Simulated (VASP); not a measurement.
Cost and result of VASP (PAW) for the bulk modulus of BaZrO3 (cubic perovskite). Static lattice, third-order Birch-Murnaghan fit over five volumes. The cost counts the five points of the equation of state, all on the same mesh and cut-off. With PBEsol it took about 60 core-seconds. Costs are core time on shared hosts, one run each; read them as rough ratios.

Measured: 189 GPa (as given by M. Sepliarsky et al., Physical Review B (2023), arXiv:2212.03924). Measured bulk moduli of BaZrO3 scatter widely, so the errors are differences from this one value and don't settle how far each functional is off.

```
level   k-mesh  cut-off (eV)  bulk modulus (GPa)  error (%)  cost over PBEsol
------  ------  ------------  ------------------  ---------  ----------------
PBEsol   5×5×5           520                 162      -14.2         reference
SCAN     5×5×5           520                 165      -12.9     about 6 times
r2SCAN   5×5×5           520                 ___        ___               ___
```

Task: Some entries are withheld; supply them.

Result: 
- r2SCAN, bulk modulus (GPa): 163
- r2SCAN, error (%): -14.0
- r2SCAN, cost over PBEsol: about 7 times

Left out are levels that failed, ran on another kind of processor or have no fit band path; at most nine are shown.

The compound is BaZrO3 in the cubic perovskite structure.
